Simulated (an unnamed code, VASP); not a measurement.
## CaF2 (Fluorite): VASP beside the unnamed code

Aim: how closely do two programs agree when they are given the same cell, functional and k mesh? The cell is taken from a series of runs on this material, whose earlier steps may have relaxed or scaled it; both programs get it as it stands.

Calculated with the unnamed code; plane waves, with VASP 6.6.1 beside it; single point at LDA and single point at r2SCAN.

## Step 1: The starting structure

Symmetry: Fm-3m, No. 225, cubic system. The conventional cell has a = 5.364 Å, b = 5.364 Å, c = 5.364 Å, α = 90.00°, β = 90.00°, γ = 90.00°. Ca has 8 F at 2.32 Å nearest. Nearest to F lie 4 Ca at 2.32 Å. Farther neighbours and most contacts between anions are not listed.

As a file:

```cif
data_structure
_symmetry_space_group_name_H-M 'P 1'
_symmetry_Int_Tables_number 1
_cell_length_a 3.7930
_cell_length_b 3.7930
_cell_length_c 3.7930
_cell_angle_alpha 60.000
_cell_angle_beta 60.000
_cell_angle_gamma 60.000
_cell_volume 38.59
loop_
_atom_site_label
_atom_site_type_symbol
_atom_site_fract_x
_atom_site_fract_y
_atom_site_fract_z
_atom_site_occupancy
Ca1 Ca 0.00000 0.00000 0.00000 1
F2 F 0.75000 0.75000 0.75000 1
F3 F 0.25000 0.25000 0.25000 1
```

## Step 2: VASP: single point, LDA

A single point gives forces, pressure and levels at one fixed geometry, so differences don't come from the geometry; what else differs is listed under the comparison.

Lines of VASP's logs that name or quote its potential files are left out.

Contents of INCAR:

```
SYSTEM = CaF2
PREC = Accurate
ENCUT = 520
EDIFF = 1E-06
NELM = 100
ISMEAR = 0
SIGMA = 0.03
LREAL = .FALSE.
ALGO = Normal
GGA = PW92
NBANDS = 18
LORBIT = 11
LWAVE = .FALSE.
LCHARG = .FALSE.
KPAR = 2
ISIF = 2
```

Contents of POSCAR:

```
CaF2
1.0
    0.0000000000      2.6820676200      2.6820676200
    2.6820676200      0.0000000000      2.6820676200
    2.6820676200      2.6820676200      0.0000000000
Ca F
1 2
Direct
    0.0000000000      0.0000000000      0.0000000000
    0.7500000000      0.7500000000      0.7500000000
    0.2500000000      0.2500000000      0.2500000000
```

Contents of KPOINTS:

```
Automatic mesh
0
Gamma
8 8 8
0 0 0
```

Potentials, in the order of the species: Ca_sv and F (LDA family, release 64).

Command:

```bash
> mpirun -np 2 vasp_std
```

Numbers of over 12 decimals in the logs are rounded to 6 here.

What it wrote:

```text
[banner, memory and clock lines left out]
running    2 mpi-ranks, on    1 nodes
 distrk:  each k-point on    1 cores,    2 groups
 distr:  one band on    1 cores,    1 groups

 POSCAR found type information on POSCAR CaF
 POSCAR found :  2 types and       3 ions
|                                                                             |
|               ----> ADVICE to this user running VASP <----                  |
|                                                                             |
|     You enforced a specific xc type in the INCAR file but a different       |
|     [... a line on the potential file left out ...]
|     I HOPE YOU KNOW WHAT YOU ARE DOING!                                     |
|                                                                             |

 LDA part: xc-table for (Slater(with rela. corr.)+PW92), standard interpolation
 POSCAR, INCAR and KPOINTS ok, starting setup
 FFT: planning ... GRIDC
 FFT: planning ... GRID_SOFT
 FFT: planning ... GRID
 WAVECAR not read
 entering main loop
       N       E                     dE             d eps       ncg     rms          rms(c)
DAV:   1     0.214911563217E+03    0.21491E+03   -0.13733E+04  1044   0.136E+03
DAV:   2    -0.911331162307E+01   -0.22402E+03   -0.21638E+03  1238   0.361E+02
DAV:   3    -0.199255862183E+02   -0.10812E+02   -0.10775E+02  1122   0.858E+01
DAV:   4    -0.202998322851E+02   -0.37425E+00   -0.37388E+00  1696   0.128E+01
DAV:   5    -0.203029080578E+02   -0.30758E-02   -0.30757E-02  1182   0.120E+00    0.773E+00
DAV:   6    -0.190743964080E+02    0.12285E+01   -0.54094E+00  1066   0.165E+01    0.305E+00
DAV:   7    -0.190327044016E+02    0.41692E-01   -0.15736E-01  1224   0.372E+00    0.165E+00
DAV:   8    -0.190124990454E+02    0.20205E-01   -0.30785E-02  1284   0.195E+00    0.167E-01
DAV:   9    -0.190129610456E+02   -0.46200E-03   -0.42464E-03  1446   0.494E-01    0.113E-01
DAV:  10    -0.190131092321E+02   -0.14819E-03   -0.37169E-04  1174   0.166E-01    0.206E-02
DAV:  11    -0.190131144377E+02   -0.52056E-05   -0.22477E-05  1232   0.504E-02    0.928E-03
DAV:  12    -0.190131138138E+02    0.62389E-06   -0.79992E-06  1634   0.265E-02
   1 F= -.19013114E+02 E0= -.19013114E+02  d E =-.305117E-15
```

OUTCAR, selected parts (step 2):

```text
ion  position               nearest neighbor table
   1  0.000  0.000  0.000-   2 2.32   3 2.32   2 2.32   2 2.32   2 2.32   3 2.32   3 2.32   3 2.32

  LATTYP: Found a face centered cubic cell.
 ALAT       =     5.3641352400

 Subroutine GETGRP returns: Found 48 space group operations
 (whereof 48 operations were pure point group operations)

The static configuration has the point symmetry O_h .

 Found     29 irreducible k-points:

   k-points           NKPTS =     29   k-points in BZ     NKDIM =     29   number of bands    NBANDS=     18

   dimension x,y,z NGX =    28 NGY =   28 NGZ =   28
   dimension x,y,z NGXF=    56 NGYF=   56 NGZF=   56

   ENCUT  =  520.0 eV  38.22 Ry    6.18 a.u.   7.05  7.05  7.05*2*pi/ulx,y,z

   NELECT =      24.0000    total number of electrons

 k-points in reciprocal lattice and weights: Automatic mesh
   0.00000000  0.00000000  0.00000000       0.002
   0.12500000  0.00000000  0.00000000       0.016
   0.25000000  0.00000000  0.00000000       0.016
   0.37500000  0.00000000  0.00000000       0.016
   0.50000000  0.00000000  0.00000000       0.008
   0.12500000  0.12500000  0.00000000       0.012
   0.25000000  0.12500000  0.00000000       0.047
   0.37500000  0.12500000  0.00000000       0.047
   0.50000000  0.12500000  0.00000000       0.047
[...]
-0.37500000  0.50000000  0.12500000       0.023
  -0.25000000  0.50000000  0.25000000       0.012

 average (electrostatic) potential at core
       1 -45.1396       2 -76.5792       3 -76.5792

 E-fermi :  -0.9013

 k-point     1 :       0.0000    0.0000    0.0000
  band No.  band energies     occupation
    ...
      8      -3.4064      2.00000
      9      -3.4064      2.00000
     10      -1.3252      2.00000
     11      -1.3252      2.00000
     12      -1.3252      2.00000
     13       6.1769      0.00000
     14       8.1740      0.00000
     15       8.1740      0.00000
     16      10.5677      0.00000
     17      10.5677      0.00000
    ...

 k-point     2 :       0.1250    0.0000    0.0000
  band No.  band energies     occupation
    ...
      8      -3.3270      2.00000
      9      -3.2551      2.00000
     10      -1.5269      2.00000
     11      -1.4047      2.00000
     12      -1.4047      2.00000
     13       6.5920      0.00000
     14       8.2137      0.00000
     15       8.2137      0.00000
     16      10.4006      0.00000
     17      10.5202      0.00000
    ...

 k-point     3 :       0.2500    0.0000    0.0000
  band No.  band energies     occupation
    ...
      8      -3.1210      2.00000
      9      -2.8987      2.00000
     10      -1.9458      2.00000
     11      -1.6038      2.00000
     12      -1.6038      2.00000
     13       7.5145      0.00000
     14       8.3063      0.00000
     15       8.3063      0.00000
     16      10.1238      0.00000
     17      10.4056      0.00000
    ...

  Total       -0.3854984     -0.3854984     -0.3854984     -0.0000000      0.0000000      0.0000000
  in kB      -16.0064109    -16.0064109    -16.0064109     -0.0000000      0.0000000      0.0000000
  external PRESSURE =     -16.0064109 kB  Pullay stress =       0.0000000 kB

  energy-cutoff  :      520.00
  volume of cell :       38.59
      direct lattice vectors                 reciprocal lattice vectors
     0.000000000  2.682067620  2.682067620    -0.186423339  0.186423339  0.186423339
     2.682067620  0.000000000  2.682067620     0.186423339 -0.186423339  0.186423339
     2.682067620  2.682067620  0.000000000     0.186423339  0.186423339 -0.186423339

 POSITION                                       TOTAL-FORCE (eV/Angst)
 -----------------------------------------------------------------------------------
      0.00000      0.00000      0.00000        -0.000000      0.000000      0.000000
      4.02310      4.02310      4.02310         0.000000      0.000000      0.000000
      1.34103      1.34103      1.34103        -0.000000     -0.000000     -0.000000
 -----------------------------------------------------------------------------------
    total drift:                                0.000000      0.000000      0.000000

  FREE ENERGIE OF THE ION-ELECTRON SYSTEM (eV)
  ---------------------------------------------------
  free  energy   TOTEN  =       -19.0131138138 eV

  energy  without entropy=      -19.0131138138  energy(sigma->0) =      -19.01311381

 total charge
# of ion       s       p       d       tot
------------------------------------------
    1        2.025   5.870   0.250   8.146
    2        1.725   4.373   0.000   6.099
    3        1.725   4.373   0.000   6.099
--------------------------------------------------
tot          5.476  14.617   0.250  20.343

[... 3 further parts left out ...]
```

The run ends at a pressure of -1.60 GPa.

## Step 3: unnamed code: single point, LDA

The unnamed code runs on its default PAW (the set named soft_2) files.

The same cell, functional (in two slightly different forms), mesh and smearing now go to the unnamed code, which takes its cutoff from its data sets.

Contents of input.yaml:

```yaml
crystal:
  lattice:
    - [0.0, 2.68206762, 2.68206762]
    - [2.68206762, 0.0, 2.68206762]
    - [2.68206762, 2.68206762, 0.0]
  atoms:
    - { symbol: Ca, position: [0.0, 0.0, 0.0] }
    - { symbol: F, position: [0.75, 0.75, 0.75] }
    - { symbol: F, position: [0.25, 0.25, 0.25] }
hamiltonian:
  xc: lda
  pseudopotentials: { kind: paw }
kpoints:
  mp_grid: { grid: [8, 8, 8] }
scf:
  occupations: { method: gaussian, width: 0.03 }
  n_extra_bands: 4
output:
  forces: true
  stress: true
  eigenvalues: true
```

Command:

```bash
> dft run input.yaml --threads 2 --pin off --max-ram 4608MiB --backend cpu --events-out ev --progress --plain --runs-dir out
```

What it wrote:

```text
scf.n_extra_bands = 4 over 12 filled bands (N_el = 24.0): the run solves 16 bands
Engine: dft, aarch64-unknown-linux-gnu
Pseudopotentials: kind: paw
Pseudopotential: Ca, paw, valence charge 10, recommended cutoff 420 eV (normal), Ca.paw
Pseudopotential: F, paw, valence charge 7, recommended cutoff 420 eV (normal), F.paw
Functional definition: SPW92
  exchange = slater_x
  correlation = pw_c
Crystal: 3 atoms, lattice volume = 38.587 Å³
Basis set: ecut = 420 eV, 749 PW (Γ)
Bands: 16, of which v1, the nominal top of the filled ones, is band 12 counted from 1 (11 counted from 0)
Symmetry: 48 space group operations
Space group: Fm-3m (ITA 225), of the structure as read, at distance tolerance 3.4e-5 Å
k-points: 29 of 512
Non-local potential: Ca, projectors of the file, l = 0: 3, l = 1: 2, l = 2: 2
Non-local potential: F, projectors of the file, l = 0: 2, l = 1: 2, l = 2: 1
PAW form: soft (Blöchl's): semilocal exchange-correlation on the pseudo side does not see the compensation charge
PAW frozen core: Ca, regenerated for the run's functional, and the local potential with it (the file was generated under x = pbe(κ = 0.804, μ = 0.219515), c = pbe(β = 0.066725))
PAW frozen core: F, regenerated for the run's functional, and the local potential with it (the file was generated under x = pbe(κ = 0.804, μ = 0.219515), c = pbe(β = 0.066725))
PAW one-centre angular grid: Ca, 110 points (default); XC on 64 Gauss nodes
PAW one-centre angular grid: F, 110 points (default); XC on 64 Gauss nodes
Initial density: superposition of atomic densities (neutral atoms: chi_scale 0, normalization atom), corrected by the library's trained network
Initial wavefunctions: pseudopotential atomic-orbital guess
Functional: x = slater, c = lda
SCF iter   1: F=—  HF=-3366.683643 eV  |F-HF|=—  |Δ(HF+E_count)|=         —  Δρ=1.95e-2  dr2=1.05e-1  ethr=1.77e-3  ⟨swp⟩=6.4  Hψ=2844  notcnv=0
preconditioner: auto → none  [insulator: Δε(μ)=6.972 eV  Ē_g=18.268 eV  σ=0.030 eV  W_gap=1.00  n_scr=14 (ndim 8)  ℏωp=28.0 eV  f_vac=0.104  D(μ)=0.00/eV (n_scr^D=0)  ε∞_Penn≈3.4]
SCF iter   2: F=—  HF=-3366.656913 eV  |F-HF|=—  |Δ(HF+E_count)|=   2.67e-2  Δρ=1.03e-2  dr2=1.92e-2  ethr=4.36e-4  ⟨swp⟩=2.0  Hψ=1100  notcnv=0
SCF iter   3: F=—  HF=-3366.650735 eV  |F-HF|=—  |Δ(HF+E_count)|=   6.18e-3  Δρ=2.01e-3  dr2=8.01e-4  ethr=8.01e-5  ⟨swp⟩=2.0  Hψ=787  notcnv=0
SCF iter   4: F=—  HF=-3366.650492 eV  |F-HF|=—  |Δ(HF+E_count)|=   2.43e-4  Δρ=4.80e-4  dr2=2.42e-5  ethr=3.34e-6  ⟨swp⟩=2.9  Hψ=808  notcnv=0
SCF iter   5: F=—  HF=-3366.650485 eV  |F-HF|=—  |Δ(HF+E_count)|=   7.25e-6  Δρ=3.40e-5  dr2=1.72e-7  ethr=1.01e-7  ⟨swp⟩=2.0  Hψ=644  notcnv=0
SCF iter   6: F=-3366.650485 eV  HF=-3366.650485 eV  |F-HF|=2.64e-9  |Δ(HF+E_count)|=   6.18e-9  Δρ=3.52e-6  dr2=3.24e-9  ethr=4.17e-10  ⟨swp⟩=5.0  Hψ=2085  notcnv=0
SCF 1 converged in 6 iterations: F = -3366.650485 eV  dr2 = 3.24e-9
  greatest PAW one-centre occupation: 0.996 electrons in one spin orbital (limit 2), on the Ca atom at site 0 (counted from 0), in its partial waves of l = 0
SCF converged after 6 iterations
Free energy (F): -3366.650485 eV
Harris-Foulkes:  -3366.650485 eV  (|F-HF|=2.64e-9)
Internal energy: -3366.650485 eV  (E = F + TS)
E sigma→0 (E₀):  -3366.650485 eV
Fermi energy:    7.055990 eV
--- Per-component energies (eV) ---
  E_band       = -179.477721
  E_kinetic    = 690.962994
  E_local      = -1743.105593  (includes V_loc(G=0)·N_el)
  E_nonlocal   = 218.311858
  E_hartree    = 614.610926
  E_xc         = -293.241374
  E_vxc        = -374.616693  (∫ρ·V_xc dr)
  E_paw        = -1191.512611  (= ΣΔE_a)
  E_vpaw       = -200.254261  (= ΣTr[D̂ρ^β])
  E_aug_tail   = 0.004031  (compensation charges beyond the density's cutoff)
  E_ewald      = -1663.190386
  E_core_change = 0.509669  (= ΣΔE_core)
  E_smearing   = -0.000000  (= −TS)
  E_closure    = 0.000000  (closes the sum)
  Σ components = -3366.650485   (vs F -3366.650485, Δ=0.00e0)
--- Forces (eV/Å), atoms counted from 1 ---
  atom   1  Ca    -0.00000000     0.00000000     0.00000000
  atom   2  F      0.00000000    -0.00000000    -0.00000000
  atom   3  F      0.00000000     0.00000000    -0.00000000
  max |Σ_I F_I| component: 2.08e-17 eV/Å
--- Stress (GPa, compression-positive) ---
       -2.069320      -0.000000       0.000000
        0.000000      -2.069320      -0.000000
        0.000000       0.000000      -2.069320
  P = ⅓ Tr σ = -2.0693 GPa (-20.693 kbar)
--- Band table (eV; the first three rows and the last of 29) ---
  k-point 0: bands = [... 8 lower, 1.0922, 3.1624, 3.1624, 3.1624, 10.6806, 12.6777, 12.6777, 15.0601]
  k-point 1: bands = [... 8 lower, 1.2411, 2.9624, 3.0838, 3.0838, 11.0952, 12.7168, 12.7168, 14.8934]
  k-point 2: bands = [... 8 lower, 1.5941, 2.5447, 2.8848, 2.8848, 12.0168, 12.8083, 12.8083, 14.6183]
  k-point 28: bands = [... 8 lower, 2.3109, 2.3109, 3.1183, 3.3309, 11.8088, 13.3478, 13.6181, 13.6181]
```

The job ended after 1.1 s (2 threads of Arm Neoverse V2, shared host; peak memory 0.27 GiB).

The run ends at a pressure of -2.07 GPa.

## Step 4: Differences

Known differences besides the PAW data sets themselves: the cutoff is 420 eV in the unnamed code and 520 eV in VASP; the unnamed code makes its cores anew for this functional, VASP keeps those of its LDA data sets. Total energies have different zeros and are not compared.

Compared:

| quantity | unnamed code | VASP | difference |
| --- | --- | --- | --- |
| pressure (GPa) | -2.07 | -1.60 | -0.47 |
| gap on the k mesh (eV) | 7.249 | 7.233 | +0.017 |

The unnamed code's pressure holds a Pulay correction of 0.87 GPa; VASP's holds none.

## Step 5: Further runs

How far does this hang on the set-up? Further runs change one program's set-up at a time, as the table lists.

| run | difference in gap on the k mesh (eV) |
| --- | --- |
| as above | 0.017 |
| VASP with the data sets Ca_sv_GW and F_GW, a cutoff of 780 eV and GGA = CA, the Perdew-Zunger form of LDA | 0.012 |
| VASP with the data sets Ca_sv and F_h, a cutoff of 1240 eV and GGA = CA, the Perdew-Zunger form of LDA | 0.018 |

(Part 1 of 2 ends here.)

[Lines on the potential files, build, host, timing and source positions are cut from VASP's logs without a mark.]

[Logs are printed without paths, hosts, clocks, repeated set-up lines and the standing remarks that a program may print on its own settings, such as how far it seeks lower states.]

[Hosts, paths, dates, database ids (printed as entryN), source tags and the programs' standing remarks are cut or masked in the printed files.]
